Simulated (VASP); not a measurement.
# BaSn5 (P6/mmm) in VASP: settings compared, part 2 of 3

VASP 6.6.1. Earlier steps stand in the parts before.

**3. Relaxation of cell and atoms, PBEsol**

This run uses another cell than the first one, of 29.14 Å³/atom, 0.951 times its volume.

Contents of INCAR:

```
  PREC = Accurate
  ENCUT = 600
  EDIFF = 1E-7
  ISMEAR = 0
  SIGMA = 0.03
  LREAL = F
  LASPH = T
  NELM = 80
  ALGO = Normal
  ISIF = 3
  LWAVE = F
  LCHARG = F
  GGA = PS
  IBRION = 2
  NSW = 90
  EDIFFG = -0.005
  KPAR = 2
```

Contents of KPOINTS:

```
Automatic mesh
0
Gamma
  9 9 5
```

Contents of POSCAR:

```
BaSn5                                   
1.0
    5.3476554486     -0.0000000000      0.0000000000
   -2.6738277243      4.6312054692      0.0000000000
   -0.0000000000      0.0000000000      7.0588100569
  Ba              Sn            
     1     5
Direct
     0.0000000000000000    1.0000000000000000    0.5000000000000000
     0.6666666699999979    0.3333333300000021    0.7906398942171287
     0.0000000000000000    1.0000000000000000    0.0000000000000000
     0.6666666699999979    0.3333333300000021    0.2093601057828714
     0.3333333300000021    0.6666666699999979    0.2093601057828714
     0.3333333300000021    0.6666666699999979    0.7906398942171287
```

Potentials or basis: VASP PAW PBE potentials, release 64 (Ba_sv, Sn_d).

Command:

```
> cat potpaw_PBE.64/Ba_sv/POTCAR potpaw_PBE.64/Sn_d/POTCAR > POTCAR
> mpirun -np 2 vasp_std > vasp.out
```

OUTCAR:

```text
PREC = Accurate
   ENCUT = 600
   EDIFF = 1E-7
   ISMEAR = 0
   LREAL = F
   LASPH = T
   NELM = 80
   ISIF = 3
   GGA = PS
   IBRION = 2
   NSW = 90
   EDIFFG = -0.005

 ion  position               nearest neighbor table
   1  0.000  0.000  0.500-   3 3.53   3 3.53   4 3.71   5 3.71   6 3.71   2 3.71   2 3.71   4 3.71
                             5 3.71   6 3.71   2 3.71   4 3.71   5 3.71   6 3.71
   2  0.667  0.333  0.791-   4 2.96   6 3.09   6 3.09   6 3.09   3 3.42   3 3.42   3 3.42   1 3.71
                             1 3.71   1 3.71
   3  0.000  0.000  0.000-   2 3.42   4 3.42   5 3.42   6 3.42   2 3.42   4 3.42   5 3.42   6 3.42
                             2 3.42   4 3.42   5 3.42   6 3.42   1 3.53   1 3.53
   4  0.667  0.333  0.209-   2 2.96   5 3.09   5 3.09   5 3.09   3 3.42   3 3.42   3 3.42   1 3.71
                             1 3.71   1 3.71
   5  0.333  0.667  0.209-   6 2.96   4 3.09   4 3.09   4 3.09   3 3.42   3 3.42   3 3.42   1 3.71
                             1 3.71   1 3.71
   6  0.333  0.667  0.791-   5 2.96   2 3.09   2 3.09   2 3.09   3 3.42   3 3.42   3 3.42   1 3.71
                             1 3.71   1 3.71

  LATTYP: Found a hexagonal cell.
 ALAT       =     5.3476554486
 C/A-ratio  =     1.3199822099

  Lattice vectors:

 A1 = (   5.3476554486,   0.0000000000,   0.0000000000)
 A2 = (  -2.6738277243,   4.6312054692,   0.0000000000)
 A3 = (   0.0000000000,   0.0000000000,   7.0588100569)

Analysis of symmetry for initial positions (statically):
=====================================================================
 Subroutine PRICEL returns:
 Original cell was already a primitive cell.

 Routine SETGRP: Setting up the symmetry group for a
 hexagonal supercell.

 Subroutine GETGRP returns: Found 24 space group operations
 (whereof 24 operations were pure point group operations)
 out of a pool of 24 trial point group operations.

The static configuration has the point symmetry D_6h.

Analysis of symmetry for dynamics (positions and initial velocities):
=====================================================================
 Subroutine PRICEL returns:
 Original cell was already a primitive cell.

 Routine SETGRP: Setting up the symmetry group for a
 hexagonal supercell.

 Subroutine GETGRP returns: Found 24 space group operations
 (whereof 24 operations were pure point group operations)
 out of a pool of 24 trial point group operations.

The dynamic configuration has the point symmetry D_6h.

 Subroutine INISYM returns: Found 24 space group operations
 (whereof 24 operations are pure point group operations),
 and found     1 'primitive' translations

----------------------------------------------------------------------------------------

                                     Primitive cell

  volume of cell :     174.8191

  direct lattice vectors                    reciprocal lattice vectors
     5.347655449  0.000000000  0.000000000     0.186997837  0.107963251  0.000000000
[... 141 lines left out ...]
  ext. energy  EPLUGINS =         0.00000000
  ---------------------------------------------------
  free energy    TOTEN  =       -25.54902232 eV

  energy without entropy =      -25.54766289  energy(sigma->0) =      -25.54834261

------------------------ aborting loop because EDIFF is reached ----------------------------------------

  FORCE on cell =-STRESS in cart. coord.  units (eV):
  Direction    XX          YY          ZZ          XY          YZ          ZX
  --------------------------------------------------------------------------------------
  -------------------------------------------------------------------------------------
  Total       -0.0012627     -0.0012627     -0.0321798      0.0000000     -0.0000000      0.0000000
  in kB       -0.0115721     -0.0115721     -0.2949203      0.0000000     -0.0000000      0.0000000
  external PRESSURE =      -0.1060215 kB  Pullay stress =       0.0000000 kB

 VOLUME and BASIS-vectors are now :
 -----------------------------------------------------------------------------
  energy-cutoff  :      600.00
  volume of cell :      174.82
      direct lattice vectors                 reciprocal lattice vectors
     5.347655449  0.000000000  0.000000000     0.186997837  0.107963251  0.000000000
    -2.673827724  4.631205469  0.000000000     0.000000000  0.215926503  0.000000000
     0.000000000  0.000000000  7.058810057     0.000000000  0.000000000  0.141666937

 POSITION                                       TOTAL-FORCE (eV/Angst)
 -----------------------------------------------------------------------------------
      0.00000      0.00000      3.52941        -0.000000      0.000000     -0.000000
      2.67383      1.54374      5.58098         0.000000     -0.000000      0.003995
      0.00000      0.00000      0.00000        -0.000000      0.000000     -0.000000
      2.67383      1.54374      1.47783         0.000000      0.000000     -0.003995
     -0.00000      3.08747      1.47783        -0.000000      0.000000     -0.003995
     -0.00000      3.08747      5.58098        -0.000000      0.000000      0.003995
 -----------------------------------------------------------------------------------
    total drift:                                0.000000      0.000000      0.000000

  FREE ENERGIE OF THE ION-ELECTRON SYSTEM (eV)
  ---------------------------------------------------
  free  energy   TOTEN  =       -25.5490223228 eV

  energy  without entropy=      -25.5476628926  energy(sigma->0) =      -25.54834261

--------------------------------------- Ionic step        2  -------------------------------------------

 number of electron      79.9999984 magnetization

 Free energy of the ion-electron system (eV)
  ---------------------------------------------------
  ext. energy  EPLUGINS =         0.00000000
  ---------------------------------------------------
  free energy    TOTEN  =       -25.54902859 eV

  energy without entropy =      -25.54768726  energy(sigma->0) =      -25.54835793

 E-fermi :   6.8828     XC(G=0): -10.1655

 val. band max:        6.8699077395   @ k =   0.1111   0.1111   0.0000
 cond. band min:       6.8845286949   @ k =   0.2222   0.1111   0.4000
 fundamental gap:      0.0146209554
 Fermi energy:         6.8828315696

 k-point     1 :       0.0000    0.0000    0.0000
  band No.  band energies     occupation
      1     -21.1553      2.00000
      2     -14.5673      2.00000
      3     -14.5113      2.00000
      4     -14.5113      2.00000
      5     -14.4589      2.00000
      6     -14.4589      2.00000
[... 1213 lines left out ...]
     47      10.8903      0.00000
     48      10.8903      0.00000

 [... further k-points ...]

------------------------ aborting loop because EDIFF is reached ----------------------------------------

  FORCE on cell =-STRESS in cart. coord.  units (eV):
  Direction    XX          YY          ZZ          XY          YZ          ZX
  --------------------------------------------------------------------------------------
  -------------------------------------------------------------------------------------
  Total        0.0006816      0.0006816     -0.0006861     -0.0000000     -0.0000000      0.0000000
  in kB        0.0062480      0.0062480     -0.0062899     -0.0000000     -0.0000000      0.0000000
  external PRESSURE =       0.0020687 kB  Pullay stress =       0.0000000 kB

 VOLUME and BASIS-vectors are now :
 -----------------------------------------------------------------------------
  energy-cutoff  :      600.00
  volume of cell :      174.77
      direct lattice vectors                 reciprocal lattice vectors
     5.347601157 -0.000000000  0.000000000     0.186999735  0.107964347  0.000000000
    -2.673800578  4.631158451 -0.000000000     0.000000000  0.215928695  0.000000000
     0.000000000 -0.000000000  7.056983663    -0.000000000  0.000000000  0.141703601

 POSITION                                       TOTAL-FORCE (eV/Angst)
 -----------------------------------------------------------------------------------
      5.34760     -0.00000      3.52849        -0.000000     -0.000000      0.000000
      2.67380      1.54372      5.57973         0.000000      0.000000     -0.000349
      5.34760     -0.00000      7.05698        -0.000000      0.000000      0.000000
      2.67380      1.54372      1.47726        -0.000000     -0.000000      0.000349
     -0.00000      3.08744      1.47726         0.000000      0.000000      0.000349
     -0.00000      3.08744      5.57973         0.000000      0.000000     -0.000349
 -----------------------------------------------------------------------------------
    total drift:                               -0.000000      0.000000     -0.000000

  FREE ENERGIE OF THE ION-ELECTRON SYSTEM (eV)
  ---------------------------------------------------
  free  energy   TOTEN  =       -25.5490285925 eV

  energy  without entropy=      -25.5476872627  energy(sigma->0) =      -25.54835793

 reached required accuracy - stopping structural energy minimisation
```

It took 2.5 min on 2 MPI ranks of Intel Xeon 6975P-C (Granite Rapids), shared host; peak memory 0.52 GiB.

What came out:

```yaml
Free_energy: -25.5490 eV
Relaxed_volume: 29.13 Å³/atom
Relaxed_cell: a = 5.348 Å, b = 5.348 Å, c = 7.057 Å, α = 90.00°, β = 90.00°, γ = 120.00°
Space_group_after_relaxing_to_0.05_Å: P6/mmm (No. 191)
Energy_gained_by_relaxing: 0.0 meV/atom
Ionic_steps: 2
Pressure_after_relaxing: 0.0 GPa
Band_gap_on_the_k_mesh: none (metal or under the smearing width)
```

Final structure:
```yaml
crystal:
  lattice:
    - [5.34760, 0.00000, 0.00000]
    - [-2.67380, 4.63116, 0.00000]
    - [0.00000, 0.00000, 7.05698]
  atoms:
    - { symbol: Ba, position: [0.00000, 0.00000, 0.50000] }
    - { symbol: Sn, position: [0.66667, 0.33333, 0.79067] }
    - { symbol: Sn, position: [0.00000, 0.00000, 0.00000] }
    - { symbol: Sn, position: [0.66667, 0.33333, 0.20933] }
    - { symbol: Sn, position: [0.33333, 0.66667, 0.20933] }
    - { symbol: Sn, position: [0.33333, 0.66667, 0.79067] }
```

Caveat: the PAW data sets were made with another functional, which shifts forces and pressure a little.

(Part 2 of 3 ends here.)
